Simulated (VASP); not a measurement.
# VN: structure and properties in VASP, part 7 of 8

Aim: relax VN, then compute properties on the relaxed cell. Left out of this account: 1 further run (relaxation: a spoilt try). The start is a computed cell from the Materials Project.

VASP 6.6.1, plane waves and PAW; the level of theory is named at each step.

Still holding for the runs below: This run allows spin, but its moments start at zero, where symmetry between the spins tends to hold them, although V can carry a moment.

So far. Step 10 (Bands along the symmetry lines (LDA + U)): Of the bands kept, 2 cross the Fermi level on this path. The relaxed cell has a = 2.718, c = 2.624 Å (conventional setting).

### 11. Density of states (LDA + U)

Level of this step: LDA, DFT+U (V d 3 eV), zero-moment start; plane waves and PAW (V_sv, N) (VASP).

A density of states needs more k-points than a total energy; ISMEAR = -5 takes tetrahedra, and LORBIT projects the states on the PAW spheres. The mesh is finer than in the run before.

INCAR

```
SYSTEM = VN
PREC = Accurate
ENCUT = 520
EDIFF = 1E-06
NELM = 100
ISMEAR = -5
SIGMA = 0.05
LREAL = .FALSE.
ALGO = Normal
GGA = CA
NBANDS = 22
ISPIN = 2
MAGMOM = 0 -0
LDAU = .TRUE.
LDAUTYPE = 2
LDAUL = 2 -1
LDAUU = 3 0
LDAUJ = 0 0
LDAUPRINT = 1
LASPH = .TRUE.
LMAXMIX = 4
LORBIT = 11
LWAVE = .FALSE.
LCHARG = .FALSE.
KPAR = 4
NEDOS = 2001
```

POSCAR

```
VN
1.0
    2.7175463694      0.0000000000      0.0000000000
   -1.3587731848      2.3534641919      0.0000000000
    0.0000000000      0.0000000000      2.6241620836
V N
1 1
Direct
    0.6666666700      0.3333333300      0.0000000000
    0.3333333300      0.6666666700      0.5000000000
```

KPOINTS

```
Automatic mesh
0
Gamma
14 14 12
0 0 0
```

Potentials, in the order of the species: V_sv and N (LDA family, release 64).

Started as:

```console
mpirun -np 4 vasp_std
```

Output:

```text
[... set-up lines as in an earlier step ...]
 entering main loop
       N       E                     dE             d eps       ncg     rms          rms(c)
DAV:   1     0.174768364634E+03    0.17477E+03   -0.10034E+04 14928   0.956E+02
DAV:   2    -0.185378280672E+02   -0.19331E+03   -0.18366E+03 15618   0.320E+02
DAV:   3    -0.241396926609E+02   -0.56019E+01   -0.55714E+01 17412   0.592E+01
DAV:   4    -0.241610727320E+02   -0.21380E-01   -0.21379E-01 15996   0.387E+00
DAV:   5    -0.241611966834E+02   -0.12395E-03   -0.12395E-03 17850   0.271E-01    0.320E+01
DAV:   6    -0.196875422654E+02    0.44737E+01   -0.10957E+01 19586   0.441E+01    0.868E+00
DAV:   7    -0.188081093689E+02    0.87943E+00   -0.35193E+00 15936   0.206E+01    0.920E+00
DAV:   8    -0.187298475699E+02    0.78262E-01   -0.63239E-01 16296   0.897E+00    0.275E+00
DAV:   9    -0.186724567195E+02    0.57391E-01   -0.94788E-02 15978   0.382E+00    0.393E-01
DAV:  10    -0.186727276755E+02   -0.27096E-03   -0.48998E-03 17136   0.528E-01    0.452E-01
DAV:  11    -0.186718122847E+02    0.91539E-03   -0.16396E-03 16806   0.485E-01    0.145E-01
DAV:  12    -0.186718184759E+02   -0.61912E-05   -0.55150E-05 15426   0.702E-02    0.199E-02
DAV:  13    -0.186718167847E+02    0.16912E-05   -0.14431E-06 16732   0.102E-02    0.816E-03
DAV:  14    -0.186718166808E+02    0.10396E-06   -0.26917E-07  8490   0.436E-03
   1 F= -.18671817E+02 E0= -.18671817E+02  d E =0.000000E+00  mag=    -0.0000
 -----------------------------------------------------------------------------
|                                                                             |
|           W    W    AA    RRRRR   N    N  II  N    N   GGGG   !!!           |
|           W    W   A  A   R    R  NN   N  II  NN   N  G    G  !!!           |
|           W    W  A    A  R    R  N N  N  II  N N  N  G       !!!           |
|           W WW W  AAAAAA  RRRRR   N  N N  II  N  N N  G  GGG   !            |
|           WW  WW  A    A  R   R   N   NN  II  N   NN  G    G                |
|           W    W  A    A  R    R  N    N  II  N    N   GGGG   !!!           |
|                                                                             |
|     Tetrahedron method does not include variations of the Fermi             |
|     occupations, so forces and stress will be inaccurate. We suggest        |
|     using a different smearing scheme ISMEAR = 1 or 2 for metals in         |
|     relaxations.                                                            |
|                                                                             |
 -----------------------------------------------------------------------------
```

It took 24 s on 4 MPI ranks of AMD EPYC 7R43, shared host; peak memory 0.73 GiB; 91 s of CPU time.

Parts of OUTCAR (step 11):

```text
   k-points           NKPTS =    168   k-points in BZ     NKDIM =    168   number of bands    NBANDS=     22

   NELECT =      18.0000    total number of electrons

atom =   1  type =  1  l = 2

 onsite density matrix

spin component  1

  0.3417  0.0000  0.0000  0.0000 -0.0000
  0.0000  0.2625 -0.0000 -0.0000 -0.0000
  0.0000 -0.0000  0.3904 -0.0000  0.0000
  0.0000 -0.0000 -0.0000  0.2625 -0.0000
 -0.0000 -0.0000  0.0000 -0.0000  0.3417

spin component  2

 occupancies and eigenvectors

  o =  0.2625  v =  0.0000  0.0000  0.0000  0.0000  0.0000  0.0000 -0.5698  0.0000 -0.8218  0.0000      0.0000  0.0000  0.0000  0.0000  0.0000  0.0000  0.0000  0.0000  0.0000  0.0000
  o =  0.2625  v =  0.0000  0.0000  0.0000  0.0000  0.0000 -0.0000  0.8218 -0.0000 -0.5698 -0.0000      0.0000  0.0000  0.0000  0.0000  0.0000  0.0000  0.0000  0.0000  0.0000  0.0000
  o =  0.2625  v =  0.0000 -0.5699  0.0000 -0.8217  0.0000  0.0000  0.0000  0.0000  0.0000  0.0000      0.0000  0.0000  0.0000  0.0000  0.0000  0.0000  0.0000  0.0000  0.0000  0.0000
  o =  0.2625  v = -0.0000  0.8217 -0.0000 -0.5699 -0.0000  0.0000  0.0000  0.0000  0.0000  0.0000      0.0000  0.0000  0.0000  0.0000  0.0000  0.0000  0.0000  0.0000  0.0000  0.0000
  o =  0.3417  v =  0.0000  0.0000  0.0000  0.0000  0.0000  0.7638  0.0000 -0.0000  0.0000  0.6455      0.0000  0.0000  0.0000  0.0000  0.0000  0.0000  0.0000  0.0000  0.0000  0.0000
  o =  0.3417  v =  0.0000  0.0000  0.0000  0.0000  0.0000  0.6455 -0.0000 -0.0000 -0.0000 -0.7638      0.0000  0.0000  0.0000  0.0000  0.0000  0.0000  0.0000  0.0000  0.0000  0.0000
  o =  0.3417  v = -0.5668 -0.0000  0.0000 -0.0000 -0.8239  0.0000  0.0000  0.0000  0.0000  0.0000      0.0000  0.0000  0.0000  0.0000  0.0000  0.0000  0.0000  0.0000  0.0000  0.0000
  o =  0.3417  v = -0.8239  0.0000  0.0000  0.0000  0.5668  0.0000  0.0000  0.0000  0.0000  0.0000      0.0000  0.0000  0.0000  0.0000  0.0000  0.0000  0.0000  0.0000  0.0000  0.0000
  o =  0.3904  v =  0.0000  0.0000  0.0000  0.0000  0.0000 -0.0000 -0.0000 -1.0000  0.0000 -0.0000      0.0000  0.0000  0.0000  0.0000  0.0000  0.0000  0.0000  0.0000  0.0000  0.0000
  o =  0.3904  v = -0.0000 -0.0000 -1.0000  0.0000 -0.0000  0.0000  0.0000  0.0000  0.0000  0.0000      0.0000  0.0000  0.0000  0.0000  0.0000  0.0000  0.0000  0.0000  0.0000  0.0000

 E-fermi :  11.4737

 spin component 1
 k-point     1 :       0.0000    0.0000    0.0000
  band No.  band energies     occupation
    ...
      5      -5.7557      1.00000
      6       7.9178      1.00000
      7       7.9178      1.00000
      8       8.4885      1.00000
      9       9.8399      1.00000
     10      13.5941      0.00000
     11      13.5941      0.00000
     12      15.0051      0.00000
     13      15.0051      0.00000
     14      17.9224      0.00000
    ...

 k-point     2 :       0.0714   -0.0000    0.0000
  band No.  band energies     occupation
    ...
      5      -5.6519      1.00000
      6       7.6136      1.00000
      7       7.9828      1.00000
      8       8.6204      1.00000
      9       9.6613      1.00000
     10      13.5718      0.00000
     11      13.8055      0.00000
     12      14.8444      0.00000
     13      14.9428      0.00000
     14      18.2435      0.00000
    ...

  Total       -0.0224092     -0.0224092      0.0122367      0.0000000      0.0000000      0.0000000
  in kB       -2.1392493     -2.1392493      1.1681486      0.0000000      0.0000000      0.0000000
  external PRESSURE =      -1.0367834 kB  Pullay stress =       0.0000000 kB

 POSITION                                       TOTAL-FORCE (eV/Angst)
 -----------------------------------------------------------------------------------
      1.35877      0.78449      0.00000        -0.000000      0.000000      0.000000
     -0.00000      1.56898      1.31208         0.000000     -0.000000      0.000000
 -----------------------------------------------------------------------------------
    total drift:                               -0.000015      0.000009     -0.000000

  FREE ENERGIE OF THE ION-ELECTRON SYSTEM (eV)
  ---------------------------------------------------
  free  energy   TOTEN  =       -18.6718166808 eV

  energy  without entropy=      -18.6718166808  energy(sigma->0) =      -18.67181668

 magnetization (x)
# of ion       s       p       d       tot
------------------------------------------
    1       -0.000  -0.000   0.000   0.000
    2        0.000  -0.000   0.000   0.000
--------------------------------------------------
tot          0.000  -0.000   0.000   0.000

[... 6 parts as in an earlier step ...]

[... 10 further parts left out ...]
```

With tetrahedra the forces and stress of a metal are not exact derivatives of the energy.

This step gave:

```
irreducible k-points   : 168
Fermi energy           : 11.47 eV
pressure               : -0.1037 GPa
DOS at the Fermi level : 0.1591 states/eV/cell
```

The density of states has structure finer than the step of the table below, so its rows give means over 1 eV, whole bins alone (the curve runs from -11.9 to 7.94 eV). Peaks (eV: height): total -6.7: 2.36, -0.9: 2.50, 2.4: 4.03, 3.6: 2.55; V d -3.2: 0.711, -0.9: 1.87, 2.4: 3.34, 3.4: 1.81; N p -6.7: 0.838, -3.7: 0.988, -3.2: 0.896, 3.6: 0.391; V p -6.7: 0.120, -3.9: 0.117, -0.4: 0.0888, 3.8: 0.0356; V s -6.7: 0.141, -0.9: 0.0476, 2.3: 0.0258.

States under -11.9 eV and over 7.9 eV are left out; both spin channels agree and are summed. Table of density of states by energy, zero at the Fermi level; means over each step; values in states/eV/cell:

| energy (eV) | total | V d | N p | V p | V s | N s |
| --- | --- | --- | --- | --- | --- | --- |
| -9 | 0 | 0 | 0 | 0 | 0 | 0 |
| -8 | 0.0852 | 0.0109 | 0.0283 | 0.00286 | 0.0144 | 5.4e-4 |
| -7 | 1.27 | 0.276 | 0.440 | 0.0557 | 0.0965 | 0.00866 |
| -6 | 0.834 | 0.199 | 0.307 | 0.0462 | 0.0357 | 0.0116 |
| -5 | 0.969 | 0.239 | 0.380 | 0.0565 | 0.0282 | 0.0109 |
| -4 | 1.79 | 0.516 | 0.755 | 0.0853 | 0.0213 | 0.00599 |
| -3 | 1.05 | 0.351 | 0.441 | 0.0354 | 0.00340 | 0.00124 |
| -2 | 0.334 | 0.224 | 0.0461 | 0.00699 | 7.1e-4 | 4.5e-4 |
| -1 | 1.29 | 0.950 | 0.0713 | 0.0445 | 0.0159 | 0.00135 |
| 0 | 0.472 | 0.354 | 0.0189 | 0.0225 | 0.00345 | 2.9e-4 |
| 1 | 0.789 | 0.696 | 0.0239 | 0.00494 | 0.00178 | 0.00235 |
| 2 | 2.26 | 1.88 | 0.178 | 0.0155 | 0.0122 | 0.0236 |
| 3 | 2.07 | 1.66 | 0.197 | 0.0204 | 0.00848 | 0.0565 |
| 4 | 1.58 | 1.08 | 0.297 | 0.0231 | 0.0134 | 0.0423 |
| 5 | 1.06 | 0.678 | 0.278 | 0.0120 | 0.00587 | 0.00721 |
| 6 | 0.140 | 0.0907 | 0.0390 | 8.7e-4 | 5.1e-5 | 1.8e-4 |
| 7 | 0.0311 | 9.3e-4 | 0.00200 | 5.6e-4 | 0.00826 | 0.00771 |

The finer mesh and the other smearing move the Fermi level by -0.07 eV from the 9×9×8 run, one measure of the sampling error in the zero of the bands above. Of the states within 0.3 eV of the Fermi level, the largest shares in the PAW spheres are V d 76 % and N p 5 %. The rest lies in smaller channels or between the spheres.

### 12. Field gradients at the nuclei (LDA + U)

Field gradients probe how far the charge around each nucleus departs from cubic symmetry; LASPH keeps the non-spherical terms inside the spheres.

Changes to INCAR since step 11:

```diff
@@ -3,5 +3,5 @@
 ENCUT = 520
-EDIFF = 1E-06
+EDIFF = 1E-07
 NELM = 100
-ISMEAR = -5
+ISMEAR = 0
 SIGMA = 0.05
@@ -10,3 +10,3 @@
 GGA = CA
-NBANDS = 22
+NBANDS = 16
 ISPIN = 2
@@ -25,2 +25,2 @@
 KPAR = 4
-NEDOS = 2001
+LEFG = .TRUE.
```

POSCAR is that of step 11.

KPOINTS

```
Automatic mesh
0
Gamma
9 9 8
0 0 0
```

Started as:

```console
mpirun -np 4 vasp_std
```

Output:

```text
[... set-up lines as in an earlier step ...]
 entering main loop
       N       E                     dE             d eps       ncg     rms          rms(c)
[... 12 cycles as in an earlier step ...]
DAV:  13    -0.186731360687E+02    0.56141E-06   -0.14985E-06  5272   0.164E-02    0.251E-03
DAV:  14    -0.186731360888E+02   -0.20102E-07   -0.17644E-07  3648   0.415E-03
ion   1
     0.0000000    -0.0000000    -0.0000000    -2.2500000     0.0000000    -0.0000000
     0.0000431    -0.0000000    -0.0000000    -2.2499999     0.0000000    -0.0000000
     0.0000593    -0.0000000    -0.0000000    -2.2499999     0.0000000    -0.0000000
     0.0000817    -0.0000000    -0.0000000    -2.2499999     0.0000000    -0.0000000
     0.0001125    -0.0000000    -0.0000000    -2.2499998     0.0000000    -0.0000000

     0.0000000    -0.0000004    -0.0000000     8.0136257     0.0000000    -0.0000001
     0.0000431    -0.0000004    -0.0000000     8.0133491     0.0000000    -0.0000001
     0.0000593    -0.0000004    -0.0000000     8.0131823     0.0000000    -0.0000001
     0.0000817    -0.0000004    -0.0000000     8.0129052     0.0000000    -0.0000001
     0.0001125    -0.0000004    -0.0000000     8.0124474     0.0000000    -0.0000001

ion   2
     0.0000000    -0.0000000    -0.0000000     1.5321054    -0.0000000    -0.0000000
     0.0000281    -0.0000000    -0.0000000     1.5321054    -0.0000000    -0.0000000
     0.0000381    -0.0000000    -0.0000000     1.5321053    -0.0000000    -0.0000000
     0.0000517    -0.0000000    -0.0000000     1.5321053    -0.0000000    -0.0000000
     0.0000701    -0.0000000    -0.0000000     1.5321053    -0.0000000    -0.0000000

     0.0000000    -0.0000000    -0.0000000     2.7190599     0.0000000    -0.0000000
     0.0000281    -0.0000000    -0.0000000     2.7190596     0.0000000    -0.0000000
     0.0000381    -0.0000000    -0.0000000     2.7190594     0.0000000    -0.0000000
     0.0000517    -0.0000000    -0.0000000     2.7190591     0.0000000    -0.0000000
     0.0000701    -0.0000000    -0.0000000     2.7190585     0.0000000    -0.0000000

   1 F= -.18673136E+02 E0= -.18673043E+02  d E =-.185785E-03  mag=    -0.0000
```

The job ended after 7.2 s (4 MPI ranks; peak memory 0.44 GiB; 26 s of CPU time).

OUTCAR, selected parts (step 12):

```text
   NELECT =      18.0000    total number of electrons

atom =   1  type =  1  l = 2

 onsite density matrix

spin component  1

  0.3422 -0.0000  0.0000 -0.0000 -0.0000
 -0.0000  0.2624  0.0000 -0.0000  0.0000
  0.0000  0.0000  0.3897 -0.0000  0.0000
 -0.0000 -0.0000 -0.0000  0.2624  0.0000
 -0.0000  0.0000  0.0000  0.0000  0.3422

spin component  2

 occupancies and eigenvectors

  o =  0.2624  v =  0.0000  0.0000  0.0000  0.0000  0.0000  0.0000  0.5698  0.0000  0.8218 -0.0000      0.0000  0.0000  0.0000  0.0000  0.0000  0.0000  0.0000  0.0000  0.0000  0.0000
  o =  0.2624  v =  0.0000  0.0000  0.0000  0.0000  0.0000 -0.0000 -0.8218 -0.0000  0.5698 -0.0000      0.0000  0.0000  0.0000  0.0000  0.0000  0.0000  0.0000  0.0000  0.0000  0.0000
  o =  0.2624  v =  0.0000  0.5698  0.0000  0.8218  0.0000  0.0000  0.0000  0.0000  0.0000  0.0000      0.0000  0.0000  0.0000  0.0000  0.0000  0.0000  0.0000  0.0000  0.0000  0.0000
  o =  0.2624  v = -0.0000 -0.8218 -0.0000  0.5698  0.0000  0.0000  0.0000  0.0000  0.0000  0.0000      0.0000  0.0000  0.0000  0.0000  0.0000  0.0000  0.0000  0.0000  0.0000  0.0000
  o =  0.3422  v =  0.0000  0.0000  0.0000  0.0000  0.0000  0.0052 -0.0000 -0.0000  0.0000  1.0000      0.0000  0.0000  0.0000  0.0000  0.0000  0.0000  0.0000  0.0000  0.0000  0.0000
  o =  0.3422  v =  0.0000  0.0000  0.0000  0.0000  0.0000  1.0000 -0.0000 -0.0000 -0.0000 -0.0052      0.0000  0.0000  0.0000  0.0000  0.0000  0.0000  0.0000  0.0000  0.0000  0.0000
  o =  0.3422  v =  0.0069  0.0000 -0.0000 -0.0000  1.0000  0.0000  0.0000  0.0000  0.0000  0.0000      0.0000  0.0000  0.0000  0.0000  0.0000  0.0000  0.0000  0.0000  0.0000  0.0000
  o =  0.3422  v =  1.0000 -0.0000 -0.0000 -0.0000 -0.0069  0.0000  0.0000  0.0000  0.0000  0.0000      0.0000  0.0000  0.0000  0.0000  0.0000  0.0000  0.0000  0.0000  0.0000  0.0000
  o =  0.3897  v =  0.0000  0.0000  0.0000  0.0000  0.0000 -0.0000  0.0000 -1.0000  0.0000 -0.0000      0.0000  0.0000  0.0000  0.0000  0.0000  0.0000  0.0000  0.0000  0.0000  0.0000
  o =  0.3897  v = -0.0000  0.0000 -1.0000  0.0000 -0.0000  0.0000  0.0000  0.0000  0.0000  0.0000      0.0000  0.0000  0.0000  0.0000  0.0000  0.0000  0.0000  0.0000  0.0000  0.0000

 E-fermi :  11.5466

 spin component 1
 k-point     1 :       0.0000    0.0000    0.0000
  band No.  band energies     occupation
    ...
      5      -5.7564      1.00000
      6       7.9174      1.00000
      7       7.9174      1.00000
      8       8.4891      1.00000
      9       9.8389      1.00000
     10      13.5939      0.00000
     11      13.5939      0.00000
     12      15.0050      0.00000
     13      15.0050      0.00000
     14      17.9224      0.00000
    ...

 k-point     2 :       0.1111   -0.0000    0.0000
  band No.  band energies     occupation
    ...
      5      -5.5089      1.00000
      6       7.2623      1.00000
      7       8.0711      1.00000
      8       8.7502      1.00000
      9       9.4438      1.00000
     10      13.5415      0.00000
     11      14.0649      0.00000
     12      14.6453      0.00000
     13      14.8611      0.00000
     14      18.6452      0.00000
    ...

  Total       -0.0083260     -0.0083260     -0.0032487      0.0000000      0.0000000      0.0000000
  in kB       -0.7948218     -0.7948218     -0.3101276      0.0000000      0.0000000      0.0000000
  external PRESSURE =      -0.6332571 kB  Pullay stress =       0.0000000 kB

 POSITION                                       TOTAL-FORCE (eV/Angst)
 -----------------------------------------------------------------------------------
      1.35877      0.78449      0.00000        -0.000000     -0.000000      0.000000
     -0.00000      1.56898      1.31208         0.000000      0.000000      0.000000
 -----------------------------------------------------------------------------------
    total drift:                               -0.000015      0.000009     -0.000000

  FREE ENERGIE OF THE ION-ELECTRON SYSTEM (eV)
  ---------------------------------------------------
  free  energy   TOTEN  =       -18.6731360888 eV

  energy  without entropy=      -18.6729503039  energy(sigma->0) =      -18.67304320

 Electric field gradients after diagonalization (V/A^2)
 (convention: |V_zz| > |V_xx| > |V_yy|)
----------------------------------------------------------------------
 ion       V_xx      V_yy      V_zz     asymmetry (V_yy - V_xx)/ V_zz
----------------------------------------------------------------------
   1       4.458     4.456    -8.913       0.000
   2       1.082     1.080    -2.161       0.001
----------------------------------------------------------------------

 magnetization (x)
# of ion       s       p       d       tot
------------------------------------------
    1        0.000   0.000   0.000   0.000
    2       -0.000  -0.000   0.000  -0.000
--------------------------------------------------
tot         -0.000  -0.000   0.000  -0.000

[... 9 parts as in an earlier step ...]

[... 9 further parts left out ...]
```

Numbers from this step:

```
bands                : 16
irreducible k-points : 60
Fermi energy         : 11.55 eV
pressure             : -0.06333 GPa
```

Electric field gradients, by row:

| atom | Vxx (V/Å²) | Vyy (V/Å²) | Vzz (V/Å²) | asymmetry |
| --- | --- | --- | --- | --- |
| V1 | 4.458 | 4.456 | -8.913 | 0 |
| N2 | 1.082 | 1.08 | -2.161 | 0.001 |

The largest gradient, -8.91 V/Å², sits on V1; times the quadrupole moment of a nucleus that has one, it gives the coupling that NMR and NQR see.

(Continued in part 8 of 8.)

[Lines on the potential files, build, host, timing and source positions are cut from VASP's logs without a mark.]

[Logs are printed without paths, hosts, clocks, repeated set-up lines and the standing remarks that a program may print on its own settings, such as how far it seeks lower states.]

[Hosts, paths, dates, database ids (printed as entryN), source tags and the programs' standing remarks are cut or masked in the printed files.]

[A measured line is paired with the nearest computed mode of its activity, which favours agreement.]

[In band tables of VASP the shares of atoms and orbitals are scaled to a sum of 1 inside the atoms' spheres.]
